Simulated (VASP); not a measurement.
# LiFePO4 (Cc) in VASP: electric field gradients with PBEsol+U

Aim: the electric field gradients of LiFePO4 with PBEsol+U.

Everything below comes from runs of VASP 6.6.1. Logs are shortened: lines on timing, memory, paths and dates and some standing lists are left out, and cuts for length are marked.

## (1) Starting point

It takes space group Cc (No. 9, monoclinic). The conventional cell has a = 5.143 Å, b = 8.936 Å, c = 8.203 Å, α = 90.00°, β = 94.56°, γ = 90.00°. Fe (site symmetry 1) has 4 O at 1.95 to 2.02 Å as nearest neighbours. P (site symmetry 1) has 4 O at 1.53 to 1.56 Å as nearest neighbours. O (site symmetry 1) is surrounded by 1 P at 1.53 Å. O (site symmetry 1) has 1 P at 1.56 Å as nearest neighbours. O (site symmetry 1) is surrounded by 1 P at 1.56 Å. O (site symmetry 1) is surrounded by 1 P at 1.55 Å. Around Li (site symmetry 1) lie 3 O at 1.85 to 1.96 Å.

The cell comes from a database or a generator and needn't be the stable form of this composition.

## (2) Electric field gradients, PBEsol+U, collinear spin, typed start

INCAR reads:

```
SYSTEM = LiFePO4
ALGO     = Normal         ! electronic algorithm
EDIFF    = 1E-8           ! SCF threshold, eV
ENCUT    = 520            ! plane-wave cutoff, eV
GGA      = PS             ! functional
ISIF     = 2              ! what is computed and relaxed
ISMEAR   = -1             ! smearing method
ISPIN    = 2              ! spin polarisation
KPAR     = 4            
LASPH    = .TRUE.         ! aspherical terms in the spheres
LCHARG   = .FALSE.        ! write CHGCAR
LDAU     = .TRUE.         ! DFT+U
LDAUJ    = 0 0 0 0      
LDAUL    = 2 -1 -1 -1     ! shell
LDAUPRINT= 1            
LDAUTYPE = 2            
LDAUU    = 4 0 0 0        ! U, eV
LEFG     = .TRUE.       
LMAXMIX  = 4              ! l up to which the mixer works
LORBIT   = 11             ! projections on sites
LREAL    = .FALSE.        ! projectors in reciprocal space
LWAVE    = .FALSE.        ! write WAVECAR
MAGMOM   = -3.3 3.3 0 0 0 0 0 0 0 0 0 0 0 0 ! initial moments
NBANDS   = 57             ! bands
NELM     = 150            ! most SCF steps
PREC     = Accurate       ! precision mode
SIGMA    = 0.02           ! smearing width, eV
```

KPOINTS reads:

```
k-points
0
G
  6 6 3
  0 0 0
```

POSCAR reads:

```
LiFePO4
1.0
    2.5713680000     -4.4682320000      0.0000000000
    2.5713680000      4.4682320000      0.0000000000
   -0.6518160000      0.0000000000      8.1773870000
Fe P O Li
2 2 8 2
Direct
    0.6153529866      0.2950260908      0.8056016962
    0.2950260908      0.6153529866      0.3056016962
    0.6643898831      0.2773751462      0.1945374170
    0.2773751462      0.6643898831      0.6945374170
    0.6134020894      0.5314323379      0.2566115754
    0.8898267243      0.2513783662      0.3150185320
    0.8158078136      0.3648851610      0.0296048006
    0.3695092857     -0.0303870861      0.1758030769
    0.5314323379      0.6134020894      0.7566115754
    0.2513783662      0.8898267243      0.8150185320
    0.3648851610      0.8158078136      0.5296048006
   -0.0303870861      0.3695092857      0.6758030769
    0.7999136014      1.0575515998      0.5142219018
    1.0575515998      0.7999136014      1.0142219018
```

Potentials or basis: VASP PAW PBE potentials, release 64 (Fe, P, O, Li_sv).

Command:

```
cat potpaw_PBE.64/Fe/POTCAR potpaw_PBE.64/P/POTCAR potpaw_PBE.64/O/POTCAR potpaw_PBE.64/Li_sv/POTCAR > POTCAR
mpirun -np 4 vasp_std > vasp.out
```

OUTCAR:

```text
SYSTEM = LiFePO4
   EDIFF = 1E-8
   ENCUT = 520
   GGA = PS
   ISIF = 2
   ISMEAR = -1
   ISPIN = 2
   LASPH = .TRUE.
   LORBIT = 11
   LREAL = .FALSE.
   NELM = 150
   PREC = Accurate

 ion  position               nearest neighbor table
   1  0.615  0.295  0.806-   9 1.95  10 1.99   7 2.00  12 2.02   4 2.90
   2  0.295  0.615  0.306-   5 1.95   6 1.99  11 2.00   8 2.02   3 2.90
   3  0.664  0.277  0.195-   5 1.53   8 1.55   6 1.56   7 1.56   2 2.90
   4  0.277  0.664  0.695-   9 1.53  12 1.55  10 1.56  11 1.56   1 2.90
   5  0.613  0.531  0.257-   3 1.53   2 1.95
   6  0.890  0.251  0.315-   3 1.56  13 1.90   2 1.99
   7  0.816  0.365  0.030-   3 1.56  14 1.96   1 2.00
   8  0.370  0.970  0.176-   3 1.55  14 1.85   2 2.02
   9  0.531  0.613  0.757-   4 1.53   1 1.95
  10  0.251  0.890  0.815-   4 1.56  14 1.90   1 1.99
  11  0.365  0.816  0.530-   4 1.56  13 1.96   2 2.00
  12  0.970  0.370  0.676-   4 1.55  13 1.85   1 2.02
  13  0.800  0.058  0.514-  12 1.85   6 1.90  11 1.96
  14  0.058  0.800  0.014-   8 1.85  10 1.90   7 1.96

  LATTYP: Found a base centered monoclinic cell.
 ALAT       =     5.1427360000
 B/A-ratio  =     1.7376867100
 C/A-ratio  =     1.5951283234
 COS(beta)  =    -0.0794575481

  Lattice vectors:

 A1 = (   2.5713680000,  -4.4682320000,   0.0000000000)
 A2 = (   2.5713680000,   4.4682320000,   0.0000000000)
 A3 = (  -0.6518160000,   0.0000000000,   8.1773870000)

Analysis of symmetry for initial positions (statically):
=====================================================================
 Subroutine PRICEL returns:
 Original cell was already a primitive cell.

 Routine SETGRP: Setting up the symmetry group for a
 base centered monoclinic supercell.

 Subroutine GETGRP returns: Found  2 space group operations
 (whereof  1 operations were pure point group operations)
 out of a pool of  4 trial point group operations.

The static configuration has the point symmetry C_1 .
 The point group associated with its full space group is C_1h.

Analysis of symmetry for dynamics (positions and initial velocities):
=====================================================================
 Subroutine PRICEL returns:
 Original cell was already a primitive cell.

 Routine SETGRP: Setting up the symmetry group for a
 base centered monoclinic supercell.

 Subroutine GETGRP returns: Found  2 space group operations
 (whereof  1 operations were pure point group operations)
 out of a pool of  4 trial point group operations.

The dynamic configuration has the point symmetry C_1 .
 The point group associated with its full space group is C_1h.

Analysis of structural, dynamic, and magnetic symmetry:
=====================================================================
 Subroutine PRICEL returns:
 Original cell was already a primitive cell.

 Routine SETGRP: Setting up the symmetry group for a
 base centered monoclinic supercell.

 Subroutine GETGRP returns: Found  2 space group operations
 (whereof  1 operations were pure point group operations)
 out of a pool of  4 trial point group operations.

The overall configuration has the point symmetry C_1 .
 The point group associated with its full space group is C_1h.

 Subroutine INISYM returns: Found  2 space group operations
 (whereof  1 operations are pure point group operations),
 and found     1 'primitive' translations

----------------------------------------------------------------------------------------

                                     Primitive cell

  volume of cell :     187.9077

  direct lattice vectors                    reciprocal lattice vectors
     2.571368000 -4.468232000  0.000000000     0.194449025 -0.111901083  0.015499448
[... 2892 lines left out ...]
  --------------------------------------------------------------------------------------
  -------------------------------------------------------------------------------------
  Total       -0.0129526     -0.3079485      2.6547078      0.0000000      0.0000000      1.8791314
  in kB       -0.1104393     -2.6256948     22.6351207      0.0000000      0.0000000     16.0222399
  external PRESSURE =       6.6329955 kB  Pullay stress =       0.0000000 kB

 VOLUME and BASIS-vectors are now :
 -----------------------------------------------------------------------------
  energy-cutoff  :      520.00
  volume of cell :      187.91
      direct lattice vectors                 reciprocal lattice vectors
     2.571368000 -4.468232000  0.000000000     0.194449025 -0.111901083  0.015499448
     2.571368000  4.468232000  0.000000000     0.194449025  0.111901083  0.015499448
    -0.651816000  0.000000000  8.177387000     0.000000000  0.000000000  0.122288452

 POSITION                                       TOTAL-FORCE (eV/Angst)
 -----------------------------------------------------------------------------------
      1.81582     -1.43129      6.58772         0.048378     -0.003271      0.001593
      2.14172      1.43129      2.49902         0.048378      0.003271      0.001593
      2.29482     -1.72927      1.59081         0.019521     -0.026755      0.013770
      1.96891      1.72927      5.67950         0.019521      0.026755      0.013770
      2.77653     -0.36626      2.09841        -0.056837      0.142423      0.036470
      2.72912     -2.85274      2.57603         0.067289     -0.040228      0.024754
      3.01670     -2.01483      0.24209        -0.023261      0.015668     -0.113275
      3.32878      2.68140      1.43761        -0.039933     -0.060755      0.055198
      2.45062      0.36626      6.18711        -0.056837     -0.142423      0.036470
      2.40322      2.85274      6.66472         0.067289      0.040228      0.024754
      2.69079      2.01483      4.33078        -0.023261     -0.015668     -0.113275
      3.00288     -2.68140      5.52630        -0.039933      0.060755      0.055198
      1.86968     -3.31705      4.20499        -0.015157     -0.024514     -0.018510
      2.19559      3.31705      0.11630        -0.015157      0.024514     -0.018510
 -----------------------------------------------------------------------------------
    total drift:                                0.000538      0.000000      0.002196

  FREE ENERGIE OF THE ION-ELECTRON SYSTEM (eV)
  ---------------------------------------------------
  free  energy   TOTEN  =       -99.1794099266 eV

  energy  without entropy=      -99.1794099266  energy(sigma->0) =      -99.17940993

 Electric field gradients (V/A^2)
---------------------------------------------------------------------
 ion       V_xx      V_yy      V_zz      V_xy      V_xz      V_yz
---------------------------------------------------------------------
   1      40.934   -57.013    16.079    -8.412  -115.688  -102.132
   2      40.934   -57.013    16.079     8.412  -115.688   102.132
   3       0.960    -6.410     5.450    -5.030     0.915    -2.059
   4       0.960    -6.410     5.450     5.030     0.915     2.059
   5     -29.718    71.805   -42.087    22.151    12.509    39.587
   6       3.224     6.592    -9.816   -30.549    16.399   -63.949
   7      -9.132   -56.685    65.817   -16.369   -40.899     5.356
   8      85.814   -39.723   -46.091    20.805    -0.422   -16.893
   9     -29.718    71.805   -42.087   -22.151    12.509   -39.587
  10       3.224     6.592    -9.816    30.549    16.399    63.949
  11      -9.132   -56.685    65.817    16.369   -40.899    -5.356
  12      85.814   -39.723   -46.091   -20.805    -0.422    16.893
  13      -0.676     1.225    -0.549    -0.075     0.112     0.065
  14      -0.676     1.225    -0.549     0.075     0.112    -0.065
---------------------------------------------------------------------

 Electric field gradients after diagonalization (V/A^2)
 (convention: |V_zz| > |V_xx| > |V_yy|)
----------------------------------------------------------------------
 ion       V_xx      V_yy      V_zz     asymmetry (V_yy - V_xx)/ V_zz
----------------------------------------------------------------------
   1    -160.825    -3.726   164.551       0.955
   2    -160.825    -3.726   164.551       0.955
   3       6.576     2.526    -9.101       0.445
   4       6.576     2.526    -9.101       0.445
   5     -55.797   -33.620    89.417       0.248
   6     -67.091   -11.073    78.164       0.717
   7     -62.270   -22.488    84.758       0.469
   8     -61.299   -27.946    89.245       0.374
   9     -55.797   -33.620    89.417       0.248
  10     -67.091   -11.073    78.164       0.717
  11     -62.270   -22.488    84.758       0.469
  12     -61.299   -27.946    89.245       0.374
  13      -0.747    -0.484     1.230       0.214
  14      -0.747    -0.484     1.230       0.214
----------------------------------------------------------------------

           NMR quadrupolar parameters

 Cq : quadrupolar parameter    Cq=e*Q*V_zz/h
 eta: asymmetry parameters     (V_yy - V_xx)/ V_zz
 Q  : nuclear electric quadrupole moment in mb (millibarn)
----------------------------------------------------------------------
 ion       Cq(MHz)       eta       Q (mb)
----------------------------------------------------------------------
   1       0.398       0.955       1.000
   2       0.398       0.955       1.000
   3      -0.022       0.445       1.000
   4      -0.022       0.445       1.000
   5       0.216       0.248       1.000
   6       0.189       0.717       1.000
   7       0.205       0.469       1.000
   8       0.216       0.374       1.000
   9       0.216       0.248       1.000
  10       0.189       0.717       1.000
  11       0.205       0.469       1.000
  12       0.216       0.374       1.000
  13       0.003       0.214       1.000
  14       0.003       0.214       1.000
----------------------------------------------------------------------

 total charge

# of ion       s       p       d       tot
------------------------------------------
    1        0.313   0.405   6.129   6.846
    2        0.313   0.405   6.129   6.846
    3        0.914   1.515   0.000   2.429
    4        0.914   1.515   0.000   2.429
    5        1.555   3.588   0.000   5.144
    6        1.557   3.591   0.000   5.148
    7        1.556   3.588   0.000   5.143
    8        1.554   3.602   0.000   5.156
    9        1.555   3.588   0.000   5.144
   10        1.557   3.591   0.000   5.148
   11        1.556   3.588   0.000   5.143
   12        1.554   3.602   0.000   5.156
   13        2.021   0.060   0.000   2.081
   14        2.021   0.060   0.000   2.081
--------------------------------------------------
tot         18.938  32.698  12.258  63.895

 magnetization (x)

# of ion       s       p       d       tot
------------------------------------------
    1       -0.021  -0.044  -3.660  -3.724
    2        0.021   0.044   3.660   3.724
    3        0.001   0.004   0.000   0.005
    4       -0.001  -0.004   0.000  -0.005
    5        0.003   0.030   0.000   0.033
    6        0.002   0.028   0.000   0.030
    7       -0.003  -0.020   0.000  -0.023
    8        0.003   0.024   0.000   0.027
    9       -0.003  -0.030   0.000  -0.033
   10       -0.002  -0.028   0.000  -0.030
   11        0.003   0.020   0.000   0.023
   12       -0.003  -0.024   0.000  -0.027
   13       -0.000  -0.000   0.000  -0.000
   14        0.000   0.000   0.000   0.000
--------------------------------------------------
tot          0.000   0.000   0.000   0.000
```

Wall time 9.9 min (4 MPI ranks of Intel Xeon 6975P-C (Granite Rapids), shared host); peak memory 0.74 GiB.

Results:

```
Free energy                                           : -99.1794 eV
Largest force                                         : 0.158 eV/Å
Band gap on the k mesh                                : 2.97 eV, indirect (least direct gap 2.99 eV)
Net moment                                            : 0.00 μB per cell
Site moments                                          : Fe -3.72, +3.72; P +0.01, -0.01; O +0.03, -0.02, -0.03, +0.02; Li -0.00, +0.00 μB
Valence electrons inside the program's atomic spheres : Fe 6.85; P 2.43; O 5.14, 5.15, 5.16; Li 2.08
```

Forces in eV/Å, atoms in the order of the input:
```
Fe   0.048 -0.003  0.002
Fe   0.048  0.003  0.002
P    0.020 -0.027  0.014
P    0.020  0.027  0.014
O   -0.057  0.142  0.036
O    0.067 -0.040  0.025
O   -0.023  0.016 -0.113
O   -0.040 -0.061  0.055
O   -0.057 -0.142  0.036
O    0.067  0.040  0.025
O   -0.023 -0.016 -0.113
O   -0.040  0.061  0.055
Li  -0.015 -0.025 -0.019
Li  -0.015  0.025 -0.019
```

Levels at points of the mesh, in eV from the valence-band top:
Spin up:
| k point | band 36 | band 37 | band 38 | band 39 | band 40 | band 41 | band 42 | band 43 | band 44 | band 45 |
| --- | --- | --- | --- | --- | --- | --- | --- | --- | --- | --- |
| (0.00, 0.00, 0.00) | -1.86 | -1.62 | -1.48 | -1.39 | -0.02 | 2.97 | 3.22 | 3.41 | 3.81 | 4.11 |
| (0.50, 0.00, 0.00) | -1.92 | -1.58 | -1.43 | -1.32 | -0.11 | 3.17 | 3.36 | 3.85 | 4.13 | 5.22 |
| (0.50, 0.50, 0.00) | -1.86 | -1.59 | -1.27 | -1.16 | 0.00 | 3.14 | 3.45 | 3.66 | 4.19 | 5.31 |
Spin down:
```
           k point  band 38  band 39  band 40  band 41  band 42  band 43
(0.00, 0.00, 0.00)    -1.48    -1.39    -0.02     2.97     3.22     3.41
(0.50, 0.00, 0.00)    -1.37    -1.22    -0.10     3.13     3.46     3.78
(0.50, 0.50, 0.00)    -1.27    -1.16     0.00     3.14     3.45     3.66
```

Electric field gradients, principal values (V/Å²):
| atom | Vxx | Vyy | Vzz |
| --- | --- | --- | --- |
| 1 Fe | -3.726 | -160.825 | 164.551 |
| 2 Fe | -3.726 | -160.825 | 164.551 |
| 3 P | 2.526 | 6.576 | -9.101 |
| 4 P | 2.526 | 6.576 | -9.101 |
| 5 O | -33.620 | -55.797 | 89.417 |
| 6 O | -11.073 | -67.091 | 78.164 |
| 7 O | -22.488 | -62.270 | 84.758 |
| 8 O | -27.946 | -61.299 | 89.245 |
| 9 O | -33.620 | -55.797 | 89.417 |
| 10 O | -11.073 | -67.091 | 78.164 |
| 11 O | -22.488 | -62.270 | 84.758 |
| 12 O | -27.946 | -61.299 | 89.245 |
| 13 Li | -0.484 | -0.747 | 1.230 |
| 14 Li | -0.484 | -0.747 | 1.230 |

Eigenvalues of the final occupation matrices:
```csv
site,spin,trace,eigenvalues
site 1 d,1,1.24,0.04 0.07 0.08 0.11 0.95
site 1 d,2,4.91,0.96 0.97 0.98 0.99 1.00
site 2 d,1,4.91,0.96 0.97 0.98 0.99 1.00
site 2 d,2,1.24,0.04 0.07 0.08 0.11 0.95
```

Caveat: the cutoff is under 1.25 times the usual one of these potentials, so pressure, stress and relaxed cells hold a basis-set (Pulay) error; the PAW data sets were made with another functional, which shifts forces and pressure a little; an odd mesh through Γ misses points on the zone boundary, where band edges often lie.
